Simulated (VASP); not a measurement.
# BIr (P-6m2) in VASP: single point with PBEsol

Aim: the single point of BIr with PBEsol.

Program: VASP 6.6.1. These are calculated values, not measurements. Logs are shortened: lines on timing, memory, paths and dates and some standing lists are left out, and cuts for length are marked.

**1. The cell of the first run**

It takes space group P-6m2 (No. 187, hexagonal). The conventional cell has a = 2.564 Å, b = 2.564 Å, c = 2.473 Å, α = 90.00°, β = 90.00°, γ = 120.00°. B (site symmetry -6m2) has 6 Ir at 1.93 Å and 8 B at 2.47 to 2.56 Å within 2.6 Å. Within 2.6 Å of Ir (site symmetry -6m2) lie 6 B at 1.93 Å and 8 Ir at 2.47 to 2.56 Å.

**2. Single point, PBEsol**

Contents of INCAR:

```
ALGO = Normal ; EDIFF = 1E-6
ENCUT = 500 ; GGA = PS
GGA_COMPAT = F ; ISIF = 2
ISMEAR = -1 ; LASPH = T
LCHARG = F ; LREAL = F
LWAVE = F ; NBANDS = 13
NELM = 120 ; PREC = Accurate
SIGMA = 0.05
```

Contents of KPOINTS:

```
k-points
0
Gamma
  14 14 13
```

Contents of POSCAR:

```
BIr
1.0
    2.5643105839      0.0000000000      0.0000000000
   -1.2821552919      2.2207581088      0.0000000000
    0.0000000000      0.0000000000      2.4726519109
B Ir
1 1
Direct
    0.0000000000      0.0000000000      0.5000000000
    0.6666666667      0.3333333333      0.0000000000
```

Potentials or basis: VASP PAW PBE potentials, release 64 (B, Ir).

On the command line:

```
> cat potpaw_PBE.64/B/POTCAR potpaw_PBE.64/Ir/POTCAR > POTCAR
> mpirun -np 1 vasp_std > vasp.out
```

OUTCAR:

```text
EDIFF = 1E-6
   ENCUT = 500
   GGA = PS
   ISIF = 2
   ISMEAR = -1
   LASPH = T
   LREAL = F
   NELM = 120
   PREC = Accurate

 ion  position               nearest neighbor table
   1  0.000  0.000  0.500-   2 1.93   2 1.93   2 1.93   2 1.93   2 1.93   2 1.93
   2  0.667  0.333  0.000-   1 1.93   1 1.93   1 1.93   1 1.93   1 1.93   1 1.93

  LATTYP: Found a hexagonal cell.
 ALAT       =     2.5643105839
 C/A-ratio  =     0.9642560174

  Lattice vectors:

 A1 = (   2.5643105839,   0.0000000000,   0.0000000000)
 A2 = (  -1.2821552919,   2.2207581088,   0.0000000000)
 A3 = (   0.0000000000,   0.0000000000,   2.4726519109)

Analysis of symmetry for initial positions (statically):
=====================================================================
 Subroutine PRICEL returns:
 Original cell was already a primitive cell.

 Routine SETGRP: Setting up the symmetry group for a
 hexagonal supercell.

 Subroutine GETGRP returns: Found 12 space group operations
 (whereof 12 operations were pure point group operations)
 out of a pool of 24 trial point group operations.

The static configuration has the point symmetry D_3h.

Analysis of symmetry for dynamics (positions and initial velocities):
=====================================================================
 Subroutine PRICEL returns:
 Original cell was already a primitive cell.

 Routine SETGRP: Setting up the symmetry group for a
 hexagonal supercell.

 Subroutine GETGRP returns: Found 12 space group operations
 (whereof 12 operations were pure point group operations)
 out of a pool of 24 trial point group operations.

The dynamic configuration has the point symmetry D_3h.

 Subroutine INISYM returns: Found 12 space group operations
 (whereof 12 operations are pure point group operations),
 and found     1 'primitive' translations

----------------------------------------------------------------------------------------

                                     Primitive cell

  volume of cell :      14.0810

  direct lattice vectors                    reciprocal lattice vectors
     2.564310584  0.000000000  0.000000000     0.389968363  0.225148339  0.000000000
    -1.282155292  2.220758109  0.000000000     0.000000000  0.450296678  0.000000000
     0.000000000  0.000000000  2.472651911     0.000000000  0.000000000  0.404424090

  length of vectors
     2.564310584  2.564310584  2.472651911     0.450296678  0.450296678  0.404424090

  position of ions in fractional coordinates (direct lattice)
     0.000000000  0.000000000  0.500000000
     0.666666667  0.333333333  0.000000000

  ion indices of the primitive-cell ions
   primitive index   ion index
                 1           1
                 2           2

----------------------------------------------------------------------------------------

 KPOINTS: k-points

Automatic generation of k-mesh.
 Grid dimensions read from file:
 generate k-points for:   14   14   13

 Generating k-lattice:

  Cartesian coordinates                     Fractional coordinates (reciprocal lattice)
     0.027854883  0.016082024  0.000000000     0.071428571  0.000000000  0.000000000
     0.000000000  0.032164048  0.000000000     0.000000000  0.071428571  0.000000000
     0.000000000  0.000000000  0.031109545     0.000000000  0.000000000  0.076923077

  Length of vectors
     0.032164048  0.032164048  0.031109545

  Shift w.r.t. Gamma in fractional coordinates (k-lattice)
     0.000000000  0.000000000  0.000000000

 Subroutine IBZKPT returns following result:
 ===========================================

 Found    168 irreducible k-points:

 Following reciprocal coordinates:
            Coordinates               Weight
  0.000000  0.000000  0.000000      1.000000
  0.071429 -0.000000  0.000000      6.000000
  0.142857 -0.000000  0.000000      6.000000
  0.214286 -0.000000  0.000000      6.000000
  0.285714 -0.000000  0.000000      6.000000
  0.357143  0.000000  0.000000      6.000000
[... 16 lines left out ...]
  0.285714  0.285714  0.000000      6.000000
  0.357143  0.285714  0.000000      6.000000
 [... further k-points ...]
   k-points           NKPTS =    168   k-points in BZ     NKDIM =    168   number of bands    NBANDS=     13
   number of dos      NEDOS =    301   number of ions     NIONS =      2
   total plane-waves  NPLWV =   7200
   dimension x,y,z NGX =    20 NGY =   20 NGZ =   18
   dimension x,y,z NGXF=    40 NGYF=   40 NGZF=   36
   ions per type =               1   1
   NGX,Y,Z   is equivalent  to a cutoff of  12.97, 12.97, 12.10 a.u.
   NGXF,Y,Z  is equivalent  to a cutoff of  25.93, 25.93, 24.20 a.u.
 SYSTEM =  unknown system
   PREC   = accura    normal or accurate (medium, high low for compatibility)
   ISTART =      0    job   : 0-new  1-cont  2-samecut
   ICHARG =      2    charge: 1-file 2-atom 10-const
   ISPIN  =      1    spin polarized calculation?
   LNONCOLLINEAR =      F non collinear calculations
   LSORBIT =      F    spin-orbit coupling
   LASPH  =      T    aspherical Exc in radial PAW
   ENCUT  =  500.0 eV  36.75 Ry    6.06 a.u.   4.68  4.68  4.51*2*pi/ulx,y,z
   NELM   =    120;   NELMIN=  2; NELMDL= -5     # of ELM steps
   EDIFF  = 0.1E-05   stopping-criterion for ELM
   LREAL  =      F    real-space projection
   EDIFFG = 0.1E-04   stopping-criterion for IOM
   NSW    =      0    number of steps for IOM
   IBRION =     -1    ionic relax: 0-MD 1-quasi-New 2-CG
   NFREE  =      0    steps in history (QN), initial steepest desc. (CG)
   ISIF   =      2    stress and relaxation
   ISYM   =      2    0-nonsym 1-usesym 2-fastsym
   POTIM  = 0.5000    time-step for ionic-motion
   TEBEG  =    0.0;   TEEND  =   0.0 temperature during run
   PSTRESS=    0.0 pullay stress
   NELECT =      12.0000    total number of electrons
   NUPDOWN=      -1.0000    fix difference up-down
   EMIN   =  10.00;   EMAX   =-10.00  energy-range for DOS
   EFERMI =   0.00;   METHOD = LEGACY
   ISMEAR =    -1;   SIGMA  =   0.05  broadening in eV -4-tet -1-fermi 0-gaus
   EFERMI_NEDOS =   21; number of points for ismear=-14 and -15
   IALGO  =     38    algorithm
   IMIX   =      4    mixing-type and parameters
     AMIX     =   0.40;   BMIX     =  1.00
     AMIX_MAG =   1.60;   BMIX_MAG =  1.00
  volume/ion in A,a.u.               =       7.04        47.51
  Fermi-wavevector in a.u.,A,eV,Ry     =   1.552114  2.933070 32.777224  2.409058
  Thomas-Fermi vector in A             =   2.656536
   LORBIT       =      0    0 simple, 1 ext, 2 COOP (PROOUT), +10 PAW based schemes
   GGA     = PS    functional components
   LHFCALC =     F    Hartree Fock is set to
   AEXX    =    0.0000 exact exchange contribution
   IVDW    =     0    specifies the selected vdW correction
   LEPSILON=     F    determine dielectric tensor
   LRPA    =     F    only Hartree local field effects (RPA)
 non-spin polarized calculation
  energy-cutoff  :      500.00
  volume of cell :       14.08
 maximum number of plane-waves:       381
 NGX is ok and might be reduce to    20
   NGX =  9   NGY =  9   NGZ =  9

 number of electron      12.0000000 magnetization

 Free energy of the ion-electron system (eV)
  ---------------------------------------------------
  ext. energy  EPLUGINS =         0.00000000
  ---------------------------------------------------
  free energy    TOTEN  =       -11.92654045 eV

  energy without entropy =      -11.92119477  energy(sigma->0) =      -11.92386761

 E-fermi :  17.7768     XC(G=0): -15.6634

 val. band max:       17.7556780445   @ k =   0.4286   0.1429   0.2308
 cond. band min:      17.7828529086   @ k =   0.0000   0.0000   0.0000
 fundamental gap:      0.0271748641
 Fermi energy:        17.7768195931

 k-point     1 :       0.0000    0.0000    0.0000
  band No.  band energies     occupation
      1      -1.3947      2.00000
      2       5.7061      2.00000
      3       8.4976      2.00000
      4       8.4976      2.00000
      5      15.2822      2.00000
      6      15.2822      2.00000
      7      17.7829      0.93974
      8      24.3771      0.00000
      9      24.3771      0.00000
     10      25.8594      0.00000
     11      34.6006      0.00000
     12      34.6006      0.00000
     13      35.6998      0.00000

 k-point     2 :       0.0714   -0.0000    0.0000
  band No.  band energies     occupation
      1      -1.1989      2.00000
      2       5.8003      2.00000
      3       8.3081      2.00000
      4       8.7088      2.00000
      5      14.3060      2.00000
      6      15.2239      2.00000
      7      18.8776      0.00000
      8      23.9030      0.00000
      9      24.0539      0.00000
     10      26.4394      0.00000
     11      33.6619      0.00000
     12      35.1319      0.00000
     13      37.0532      0.00000

 k-point     3 :       0.1429   -0.0000    0.0000
  band No.  band energies     occupation
      1      -0.6458      2.00000
      2       6.0224      2.00000
      3       7.8905      2.00000
      4       9.3292      2.00000
      5      12.8119      2.00000
      6      15.0636      2.00000
      7      20.6864      0.00000
      8      22.7561      0.00000
      9      23.2404      0.00000
     10      27.9432      0.00000
     11      32.9188      0.00000
     12      36.5432      0.00000
     13      38.5670      0.00000
[... 305 lines left out ...]
 k-point    23 :       0.2857    0.2857    0.0000
  band No.  band energies     occupation
      1       4.1914      2.00000
      2       5.6501      2.00000
      3       7.7865      2.00000
      4       9.3486      2.00000
      5      12.4197      2.00000
      6      14.4909      2.00000
      7      16.7852      2.00000
      8      19.1048      0.00000
      9      27.9840      0.00000
     10      31.8219      0.00000
     11      35.8644      0.00000
     12      37.8022      0.00000
     13      39.7369      0.00000

 k-point    24 :       0.3571    0.2857    0.0000
  band No.  band energies     occupation
      1       4.5633      2.00000
      2       5.6598      2.00000
      3       7.6443      2.00000
      4       9.3558      2.00000
      5      12.2020      2.00000
      6      15.0353      2.00000
      7      16.0191      2.00000
      8      18.9734      0.00000
      9      28.3190      0.00000
     10      32.8170      0.00000
     11      35.1265      0.00000
     12      38.2133      0.00000
     13      40.7478      0.00000

 [... further k-points ...]

------------------------ aborting loop because EDIFF is reached ----------------------------------------

  FORCE on cell =-STRESS in cart. coord.  units (eV):
  Direction    XX          YY          ZZ          XY          YZ          ZX
  --------------------------------------------------------------------------------------
  -------------------------------------------------------------------------------------
  Total       30.0531149     30.0531149     30.1232064      0.0000000      0.0000000      0.0000000
  in kB     3419.5204910   3419.5204908   3427.4956816      0.0000001      0.0000000      0.0000000
  external PRESSURE =    3422.1788878 kB  Pullay stress =       0.0000000 kB

 VOLUME and BASIS-vectors are now :
 -----------------------------------------------------------------------------
  energy-cutoff  :      500.00
  volume of cell :       14.08
      direct lattice vectors                 reciprocal lattice vectors
     2.564310584  0.000000000  0.000000000     0.389968363  0.225148339  0.000000000
    -1.282155292  2.220758109  0.000000000     0.000000000  0.450296678  0.000000000
     0.000000000  0.000000000  2.472651911     0.000000000  0.000000000  0.404424090

 POSITION                                       TOTAL-FORCE (eV/Angst)
 -----------------------------------------------------------------------------------
      0.00000      0.00000      1.23633        -0.000000      0.000000      0.000000
      1.28216      0.74025      0.00000         0.000000     -0.000000      0.000000
 -----------------------------------------------------------------------------------
    total drift:                                0.000000     -0.000000      0.000000

  FREE ENERGIE OF THE ION-ELECTRON SYSTEM (eV)
  ---------------------------------------------------
  free  energy   TOTEN  =       -11.9265404464 eV

  energy  without entropy=      -11.9211947705  energy(sigma->0) =      -11.92386761
```

Run time: 22 s. Hardware: 1 thread of Intel Xeon 8481C, shared host; peak memory 0.15 GiB.

Results:

| Quantity | Value |
| --- | --- |
| Free energy | -11.9265 eV |
| Pressure | 342.2 GPa |
| Band gap on the k mesh | zero (bands 6 and 7 overlap by 2.16 eV) |

Levels at points of the mesh, in eV from the Fermi level:
| k point | band 4 | band 5 | band 6 | band 7 | band 8 | band 9 |
| --- | --- | --- | --- | --- | --- | --- |
| (0.00, 0.00, 0.00) | -9.28 | -2.49 | -2.49 | 0.01 | 6.60 | 6.60 |
| (0.50, 0.00, 0.00) | -8.93 | -3.57 | -2.55 | 0.35 | 1.72 | 7.42 |

Caveat: the cell stands under pressure; the PAW data sets were made with another functional, which shifts forces and pressure a little; spin-orbit coupling is left out, which moves the levels of the heavy elements.

The gap in the log of VASP goes by the Fermi energy; the results here count the filled bands.